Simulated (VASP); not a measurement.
# Rh: energy at fixed spin moment

Rh, Fm-3m (no. 225), 1 atom in the cell. PBE, fixed spin moment; PAW potentials Rh_pv (PBE set).

The cell is changed on purpose: volume scaled by 0.94.

Volume against the source cell: 0.94.

## Input

INCAR.step1:
```
SYSTEM = Rh
PREC = Accurate
ENCUT = 450
EDIFF = 1E-7
NELM = 200
ALGO = Normal
ISMEAR = 1
SIGMA = 0.1
LREAL = .False.
LASPH = .True.
LMAXMIX = 4
LORBIT = 11
LWAVE = .False.
LCHARG = .False.
GGA = PE
ISPIN = 2
ISIF = 2
NUPDOWN = 0.0
MAGMOM = 0
```

INCAR.step2, as INCAR.step1 but for:
```
- NUPDOWN = 0.0
- MAGMOM = 0
+ NUPDOWN = 0.13
+ MAGMOM = 0.13
```

INCAR.step3 to INCAR.step9 change the same tags: MAGMOM = 0.26, 0.39, 0.52, 0.65, 0.78, 0.91, 1.04; NUPDOWN = 0.26, 0.39, 0.52, 0.65, 0.78, 0.91, 1.04.

INCAR.step10, as INCAR.step9 but for:
```
- NUPDOWN = 1.04
```

KPOINTS:
```
k-points
0
Gamma
  19 19 19
```

POSCAR:
```
Rh
1.0
    0.0000000000      1.8591074964      1.8591074964
    1.8591074964      0.0000000000      1.8591074964
    1.8591074964      1.8591074964      0.0000000000
Rh
1
Direct
    0.0000000000      0.0000000000      0.0000000000
```

Commands (each step's output is kept before the next begins):
```
cat potpaw_PBE.64/Rh_pv/POTCAR > POTCAR
cp INCAR.step1 INCAR
mpirun -np 4 vasp_std > vasp.out
rm WAVECAR CHG
cp INCAR.step2 INCAR
mpirun -np 4 vasp_std > vasp.out
rm WAVECAR CHG
cp INCAR.step3 INCAR
mpirun -np 4 vasp_std > vasp.out
rm WAVECAR CHG
cp INCAR.step4 INCAR
mpirun -np 4 vasp_std > vasp.out
rm WAVECAR CHG
cp INCAR.step5 INCAR
mpirun -np 4 vasp_std > vasp.out
rm WAVECAR CHG
cp INCAR.step6 INCAR
mpirun -np 4 vasp_std > vasp.out
rm WAVECAR CHG
cp INCAR.step7 INCAR
mpirun -np 4 vasp_std > vasp.out
rm WAVECAR CHG
cp INCAR.step8 INCAR
mpirun -np 4 vasp_std > vasp.out
rm WAVECAR CHG
cp INCAR.step9 INCAR
mpirun -np 4 vasp_std > vasp.out
rm WAVECAR CHG
cp INCAR.step10 INCAR
mpirun -np 4 vasp_std > vasp.out
```

## Result

- Moment at the minimum, by a parabola through the lowest point and its neighbours (muB per cell): 0.00
- Energy there by the same parabola, against the smallest moment (meV/atom): 0.0
- Moment left free (muB per cell): 0.00

Energy at fixed total moment:

| Moment (muB per cell) | Energy (meV/atom) | Pressure (GPa) |
|---|---|---|
| 0.00 | 0.0 | 28.6 |
| 0.13 | 3.0 | 28.7 |
| 0.26 | 14.3 | 29.1 |
| 0.39 | 33.7 | 29.9 |
| 0.52 | 64.1 | 31.0 |
| 0.65 | 100.9 | 32.4 |
| 0.78 | 142.5 | 34.1 |
| 0.91 | 188.2 | 35.9 |
| 1.04 | 239.1 | 38.0 |

VASP 6.6.1 took 87 s on 4 cores (Intel Xeon 6975P-C (Granite Rapids)), a shared host.
